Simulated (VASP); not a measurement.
# CaC2 (CaC2 (C2/m)) (C2/m) in VASP: single point with LDA

Aim: the single point of CaC2 (CaC2 (C2/m)) with LDA.

All numbers are computed with VASP 6.6.1; they aren't measurements. Logs are shortened: lines on timing, memory, paths and dates and some standing lists are left out, and cuts for length are marked.

## Step 1: The cell of the first run

It takes space group C2/m (No. 12, monoclinic). Conventional cell: a = 6.959 Å, b = 3.718 Å, c = 7.271 Å, α = 90.00°, β = 106.86°, γ = 90.00°. Ca (site symmetry m) has 9 C at 2.52 to 2.85 Å within 3.3 Å. C (site symmetry m) has 1 C at 1.25 Å within 1.7 Å. C (site symmetry m) has 1 C at 1.25 Å within 1.7 Å.

## Step 2: Single point, LDA

INCAR

```
PREC = Accurate ; ENCUT = 520
EDIFF = 1E-6 ; ISMEAR = -1
SIGMA = 0.01 ; LREAL = Auto
LASPH = True ; NELM = 100
ALGO = Normal ; ISIF = 2
LWAVE = False ; LCHARG = False
GGA = CA ; NBANDS = 174
```

KPOINTS

```
Automatic mesh
0
Gamma
  1 1 1
```

POSCAR

```
CaC2
1.0
   -9.0656859000      3.7184501400      6.9619458400
    4.8525557200     -3.7184501400      6.9571256500
    9.0656859000      3.7184501400     -6.9619458400
Ca C
16 32
Direct
    0.1269807937      0.0282918824      0.4013110886
    0.1269807937      0.5282918824      0.9013110886
    0.3769807937      0.2782918824      0.9013110886
    0.3769807937      0.7782918824      0.4013110886
    0.6269807937      0.0282918824      0.9013110886
    0.6269807937      0.5282918824      0.4013110886
    0.8769807937      0.2782918824      0.4013110886
    0.8769807937      0.7782918824      0.9013110886
    0.1230192063      0.2217081176      0.0986889114
    0.1230192063      0.7217081176      0.5986889114
    0.3730192063      0.4717081176      0.5986889114
    0.3730192063      0.9717081176      0.0986889114
    0.6230192063      0.2217081176      0.5986889114
    0.6230192063      0.7217081176      0.0986889114
    0.8730192063      0.4717081176      0.0986889114
    0.8730192063      0.9717081176      0.5986889114
    0.0329196678      0.0733495219      0.5404298541
    0.0329196678      0.5733495219      0.0404298541
    0.2829196678      0.3233495219      0.0404298541
    0.2829196678      0.8233495219      0.5404298541
    0.5329196678      0.0733495219      0.0404298541
    0.5329196678      0.5733495219      0.5404298541
    0.7829196678      0.3233495219      0.5404298541
    0.7829196678      0.8233495219      0.0404298541
    0.2170803322      0.1766504781      0.9595701459
    0.2170803322      0.6766504781      0.4595701459
    0.4670803322      0.4266504781      0.4595701459
    0.4670803322      0.9266504781      0.9595701459
    0.7170803322      0.1766504781      0.4595701459
    0.7170803322      0.6766504781      0.9595701459
    0.9670803322      0.4266504781      0.9595701459
    0.9670803322      0.9266504781      0.4595701459
    0.0294853765      0.2545648197      0.2250794432
    0.0294853765      0.7545648197      0.7250794432
    0.2794853765      0.0045648197      0.2250794432
    0.2794853765      0.5045648197      0.7250794432
    0.5294853765      0.2545648197      0.7250794432
    0.5294853765      0.7545648197      0.2250794432
    0.7794853765      0.0045648197      0.7250794432
    0.7794853765      0.5045648197      0.2250794432
    0.2205146235      0.4954351803      0.7749205568
    0.2205146235      0.9954351803      0.2749205568
    0.4705146235      0.2454351803      0.7749205568
    0.4705146235      0.7454351803      0.2749205568
    0.7205146235      0.4954351803      0.2749205568
    0.7205146235      0.9954351803      0.7749205568
    0.9705146235      0.2454351803      0.2749205568
    0.9705146235      0.7454351803      0.7749205568
```

Potentials or basis: VASP PAW LDA potentials, release 64 (Ca_sv, C).

Command:

```
> cat potpaw_LDA.64/Ca_sv/POTCAR potpaw_LDA.64/C/POTCAR > POTCAR
> mpirun -np 1 vasp_gam > vasp.out
```

OUTCAR:

```text
PREC = Accurate
   ENCUT = 520
   EDIFF = 1E-6
   ISMEAR = -1
   LREAL = Auto
   LASPH = True
   NELM = 100
   ISIF = 2
   GGA = CA

 ion  position               nearest neighbor table
   1  0.127  0.028  0.401-  42 2.52  24 2.55  20 2.55
   2  0.127  0.528  0.901-  41 2.52  23 2.55  19 2.55
   3  0.377  0.278  0.901-  43 2.52  17 2.55  21 2.55
   4  0.377  0.778  0.401-  44 2.52  18 2.55  22 2.55
   5  0.627  0.028  0.901-  46 2.52  20 2.55  24 2.55
   6  0.627  0.528  0.401-  45 2.52  19 2.55  23 2.55
[... 24 lines left out ...]
  31  0.967  0.427  0.960-  18 1.25  13 2.55   9 2.55
  32  0.967  0.927  0.460-  17 1.25  14 2.55  10 2.55
  33  0.029  0.255  0.225-  47 1.25   9 2.52
  34  0.029  0.755  0.725-  48 1.25  10 2.52
  35  0.279  0.005  0.225-  42 1.25  12 2.52
  36  0.279  0.505  0.725-  41 1.25  11 2.52
  37  0.529  0.255  0.725-  43 1.25  13 2.52
  38  0.529  0.755  0.225-  44 1.25  14 2.52
[... 8 lines left out ...]
  47  0.971  0.245  0.275-  33 1.25   7 2.52
  48  0.971  0.745  0.775-  34 1.25   8 2.52

  LATTYP: Found a base centered monoclinic cell.
 ALAT       =    16.9645388179
 B/A-ratio  =     0.4383791602
 C/A-ratio  =     0.8204315251
 COS(beta)  =    -0.5717981582

  Lattice vectors:

 A1 = (  -4.8525557200,  -3.7184501400,  -6.9571256500)
 A2 = (  -4.8525557200,   3.7184501400,  -6.9571256500)
 A3 = (  13.9182416200,  -0.0000000000,  -0.0048201900)

Analysis of symmetry for initial positions (statically):
=====================================================================
 Subroutine PRICEL returns following result:

  LATTYP: Found a base centered monoclinic cell.
 ALAT       =     6.9591212273
 B/A-ratio  =     0.5343275420
 C/A-ratio  =     1.0448683285
 COS(beta)  =    -0.2900384036

  Lattice vectors:

 A1 = (  -3.4795604050,  -1.8592250700,   0.0012050475)
 A2 = (  -3.4795604050,   1.8592250700,   0.0012050475)
 A3 = (   2.1065650900,  -0.0000000000,  -6.9595357450)

   8 primitive cells build up your supercell.

 Routine SETGRP: Setting up the symmetry group for a
 base centered monoclinic supercell.

 Subroutine GETGRP returns: Found  4 space group operations
 (whereof  4 operations were pure point group operations)
 out of a pool of  4 trial point group operations.

The static configuration has the point symmetry C_2h.

Analysis of symmetry for dynamics (positions and initial velocities):
=====================================================================
 Subroutine PRICEL returns following result:

  LATTYP: Found a base centered monoclinic cell.
 ALAT       =     6.9591212273
 B/A-ratio  =     0.5343275420
 C/A-ratio  =     1.0448683285
 COS(beta)  =    -0.2900384036

  Lattice vectors:

 A1 = (  -3.4795604050,  -1.8592250700,   0.0012050475)
 A2 = (  -3.4795604050,   1.8592250700,   0.0012050475)
 A3 = (   2.1065650900,  -0.0000000000,  -6.9595357450)

   8 primitive cells build up your supercell.

 Routine SETGRP: Setting up the symmetry group for a
 base centered monoclinic supercell.

 Subroutine GETGRP returns: Found  4 space group operations
 (whereof  4 operations were pure point group operations)
 out of a pool of  4 trial point group operations.

The dynamic configuration has the point symmetry C_2h.

 Subroutine INISYM returns: Found  4 space group operations
 (whereof  4 operations are pure point group operations),
 and found     8 'primitive' translations

----------------------------------------------------------------------------------------

                                     Primitive cell

  volume of cell :      90.0370

  direct lattice vectors                    reciprocal lattice vectors
    -3.479560405 -1.859225070  0.001205048    -0.143711378 -0.268929248 -0.043499650
    -3.479560405  1.859225070  0.001205047    -0.143711378  0.268929248 -0.043499650
     2.106565090 -0.000000000 -6.959535745    -0.000049767 -0.000000000 -0.143702809

  length of vectors
     3.945131167  3.945131167  7.271365365     0.308006688  0.308006688  0.143702818

  position of ions in fractional coordinates (direct lattice)
     0.197377823  0.197377823  0.246038412
     0.802622177  0.802622177  0.753961587
     0.919140292  0.919140292  0.434160664
     0.080859708  0.080859708  0.565839336
     0.549841114  0.549841114  0.941029247
     0.450158886  0.450158886  0.058970753

  ion indices of the primitive-cell ions
   primitive index   ion index
                 1           1
                 2          16
                 3          17
                 4          32
                 5          35
                 6          42

----------------------------------------------------------------------------------------

 KPOINTS: Automatic mesh

Automatic generation of k-mesh.
 Grid dimensions read from file:
 generate k-points for:    1    1    1

 Generating k-lattice:

  Cartesian coordinates                     Fractional coordinates (reciprocal lattice)
     0.000024884  0.134464624  0.071851405     1.000000000  0.000000000  0.000000000
     0.071880572  0.000000000  0.093601230     0.000000000  1.000000000 -0.000000000
     0.071855689  0.134464624  0.021749825     0.000000000 -0.000000000  1.000000000

  Length of vectors
     0.152457732  0.118016977  0.154003344

  Shift w.r.t. Gamma in fractional coordinates (k-lattice)
     0.000000000  0.000000000  0.000000000

 Subroutine IBZKPT returns following result:
 ===========================================

 Found      1 irreducible k-points:

 Following reciprocal coordinates:
            Coordinates               Weight
  0.000000  0.000000  0.000000      1.000000
   k-points           NKPTS =      1   k-points in BZ     NKDIM =      1   number of bands    NBANDS=    174
   number of dos      NEDOS =    301   number of ions     NIONS =     48
   total plane-waves  NPLWV = 567000
   dimension x,y,z NGX =    90 NGY =   70 NGZ =   90
   dimension x,y,z NGXF=   180 NGYF=  140 NGZF=  180
   ions per type =              16  32
   NGX,Y,Z   is equivalent  to a cutoff of  12.45, 12.57, 12.45 a.u.
   NGXF,Y,Z  is equivalent  to a cutoff of  24.90, 25.13, 24.90 a.u.
 SYSTEM =  unknown system
   PREC   = accura    normal or accurate (medium, high low for compatibility)
   ISTART =      0    job   : 0-new  1-cont  2-samecut
   ICHARG =      2    charge: 1-file 2-atom 10-const
   ISPIN  =      1    spin polarized calculation?
   LNONCOLLINEAR =      F non collinear calculations
   LSORBIT =      F    spin-orbit coupling
   LASPH  =      T    aspherical Exc in radial PAW
   ENCUT  =  520.0 eV  38.22 Ry    6.18 a.u.  22.35 17.22 22.35*2*pi/ulx,y,z
   NELM   =    100;   NELMIN=  2; NELMDL= -5     # of ELM steps
   EDIFF  = 0.1E-05   stopping-criterion for ELM
   LREAL  =      T    real-space projection
   EDIFFG = 0.1E-04   stopping-criterion for IOM
   NSW    =      0    number of steps for IOM
   IBRION =     -1    ionic relax: 0-MD 1-quasi-New 2-CG
   NFREE  =      0    steps in history (QN), initial steepest desc. (CG)
   ISIF   =      2    stress and relaxation
   ISYM   =      2    0-nonsym 1-usesym 2-fastsym
   POTIM  = 0.5000    time-step for ionic-motion
   TEBEG  =    0.0;   TEEND  =   0.0 temperature during run
   PSTRESS=    0.0 pullay stress
   NELECT =     288.0000    total number of electrons
   NUPDOWN=      -1.0000    fix difference up-down
   EMIN   =  10.00;   EMAX   =-10.00  energy-range for DOS
   EFERMI =   0.00;   METHOD = LEGACY
   ISMEAR =    -1;   SIGMA  =   0.01  broadening in eV -4-tet -1-fermi 0-gaus
   EFERMI_NEDOS =   21; number of points for ismear=-14 and -15
   IALGO  =     38    algorithm
   IMIX   =      4    mixing-type and parameters
     AMIX     =   0.40;   BMIX     =  1.00
     AMIX_MAG =   1.60;   BMIX_MAG =  1.00
  volume/ion in A,a.u.               =      15.01       101.27
  Fermi-wavevector in a.u.,A,eV,Ry     =   1.206059  2.279121 19.790747  1.454579
  Thomas-Fermi vector in A             =   2.341738
   LORBIT       =      0    0 simple, 1 ext, 2 COOP (PROOUT), +10 PAW based schemes
   GGA     = CA    functional components
   LHFCALC =     F    Hartree Fock is set to
   AEXX    =    0.0000 exact exchange contribution
   IVDW    =     0    specifies the selected vdW correction
   LEPSILON=     F    determine dielectric tensor
   LRPA    =     F    only Hartree local field effects (RPA)
 non-spin polarized calculation
  energy-cutoff  :      520.00
  volume of cell :      720.30
 maximum number of plane-waves:      9701
 NGX is ok and might be reduce to    90
   NGX = 45   NGY = 35   NGZ = 45

 number of electron     288.0000020 magnetization

 Free energy of the ion-electron system (eV)
  ---------------------------------------------------
  ext. energy  EPLUGINS =         0.00000000
  ---------------------------------------------------
  free energy    TOTEN  =      -354.81797226 eV

  energy without entropy =     -354.81797226  energy(sigma->0) =     -354.81797226

 E-fermi :   1.3614     XC(G=0): -10.0708

 val. band max:        0.9788789933   @ k =   0.0000   0.0000   0.0000
 cond. band min:       3.9505028339   @ k =   0.0000   0.0000   0.0000
 fundamental gap:      2.9716238407
 Fermi energy:         1.3614488064

 k-point     1 :       0.0000    0.0000    0.0000
  band No.  band energies     occupation
      1     -36.5317      2.00000
      2     -36.5229      2.00000
      3     -36.5229      2.00000
      4     -36.5203      2.00000
      5     -36.5177      2.00000
      6     -36.5177      2.00000
[... 148 lines left out ...]
    155       4.9982      0.00000
    156       5.5385      0.00000
 [bands above 156 left out]

------------------------ aborting loop because EDIFF is reached ----------------------------------------

  FORCE on cell =-STRESS in cart. coord.  units (eV):
  Direction    XX          YY          ZZ          XY          YZ          ZX
  --------------------------------------------------------------------------------------
  -------------------------------------------------------------------------------------
  Total        1.4101717      7.1617053     -0.2504758     -0.0000000      0.0000000     -0.8309023
  in kB        3.1366894     15.9300066     -0.5571413     -0.0000000      0.0000000     -1.8482022
  external PRESSURE =       6.1698516 kB  Pullay stress =       0.0000000 kB

 VOLUME and BASIS-vectors are now :
 -----------------------------------------------------------------------------
  energy-cutoff  :      520.00
  volume of cell :      720.30
      direct lattice vectors                 reciprocal lattice vectors
    -9.065685900  3.718450140  6.961945840     0.000024884  0.134464624  0.071851405
     4.852555720 -3.718450140  6.957125650     0.071880572  0.000000000  0.093601230
     9.065685900  3.718450140 -6.961945840     0.071855689  0.134464624  0.021749825

 POSITION                                       TOTAL-FORCE (eV/Angst)
 -----------------------------------------------------------------------------------
      2.62428      1.85923     -1.71304         0.010806     -0.000000      0.001497
      9.58340      1.85923     -1.71545         0.010806      0.000000      0.001497
      6.10384      3.71845     -1.71425         0.010806     -0.000000      0.001497
      3.99728     -0.00000      5.24529         0.010806     -0.000000      0.001497
      2.62428      5.57768     -1.71304         0.010806     -0.000000      0.001497
      0.51772      1.85923      5.24649         0.010806     -0.000000      0.001497
[... 40 lines left out ...]
     -5.11505      3.71845      6.55021         0.069537      0.000000     -0.048772
      1.84407      3.71845      6.54780         0.069537      0.000000     -0.048772
 -----------------------------------------------------------------------------------
    total drift:                                0.000000      0.000000     -0.000000

  FREE ENERGIE OF THE ION-ELECTRON SYSTEM (eV)
  ---------------------------------------------------
  free  energy   TOTEN  =      -354.8179722562 eV

  energy  without entropy=     -354.8179722562  energy(sigma->0) =     -354.81797226
```

Run time: 4.2 min. Hardware: 1 thread of AMD EPYC 9R45 (Zen 5), shared host; peak memory 0.67 GiB.

Results:

* Free energy: -354.8180 eV
* Pressure: 0.6 GPa
* Largest force: 0.086 eV/Å
* Band gap on the k mesh: 2.97 eV

Forces on the atoms (eV/Å):
```
Ca   0.011  0.000  0.001
Ca   0.011  0.000  0.001
Ca   0.011  0.000  0.001
Ca   0.011  0.000  0.001
Ca   0.011  0.000  0.001
Ca   0.011  0.000  0.001
Ca   0.011  0.000  0.001
Ca   0.011  0.000  0.001
Ca  -0.011  0.000 -0.001
Ca  -0.011  0.000 -0.001
Ca  -0.011  0.000 -0.001
Ca  -0.011  0.000 -0.001
Ca  -0.011  0.000 -0.001
Ca  -0.011  0.000 -0.001
Ca  -0.011  0.000 -0.001
Ca  -0.011  0.000 -0.001
C    0.056  0.000  0.065
C    0.056  0.000  0.065
C    0.056  0.000  0.065
C    0.056  0.000  0.065
C    0.056  0.000  0.065
C    0.056  0.000  0.065
C    0.056  0.000  0.065
C    0.056  0.000  0.065
C   -0.056  0.000 -0.065
C   -0.056  0.000 -0.065
C   -0.056  0.000 -0.065
C   -0.056  0.000 -0.065
C   -0.056  0.000 -0.065
C   -0.056  0.000 -0.065
C   -0.056  0.000 -0.065
C   -0.056  0.000 -0.065
C   -0.070  0.000  0.049
C   -0.070  0.000  0.049
C   -0.070  0.000  0.049
C   -0.070  0.000  0.049
C   -0.070  0.000  0.049
C   -0.070  0.000  0.049
C   -0.070  0.000  0.049
C   -0.070  0.000  0.049
C    0.070  0.000 -0.049
C    0.070  0.000 -0.049
C    0.070  0.000 -0.049
C    0.070  0.000 -0.049
C    0.070  0.000 -0.049
C    0.070  0.000 -0.049
C    0.070  0.000 -0.049
C    0.070  0.000 -0.049
```

Stress tensor (GPa, compression positive):
```
 0.31  0.00 -0.18
 0.00  1.59  0.00
-0.18  0.00 -0.06
```

Levels at points of the mesh, in eV from the valence-band top:
| k point | band 141 | band 142 | band 143 | band 144 | band 145 | band 146 | band 147 | band 148 |
| --- | --- | --- | --- | --- | --- | --- | --- | --- |
| (0.00, 0.00, 0.00) | -0.18 | -0.04 | 0.00 | 0.00 | 2.97 | 3.09 | 3.09 | 3.14 |

Caveat: the k points lie up to 0.97 Å⁻¹ apart. Expect the measured gap to be larger: semilocal functionals such as LDA lack the derivative discontinuity.
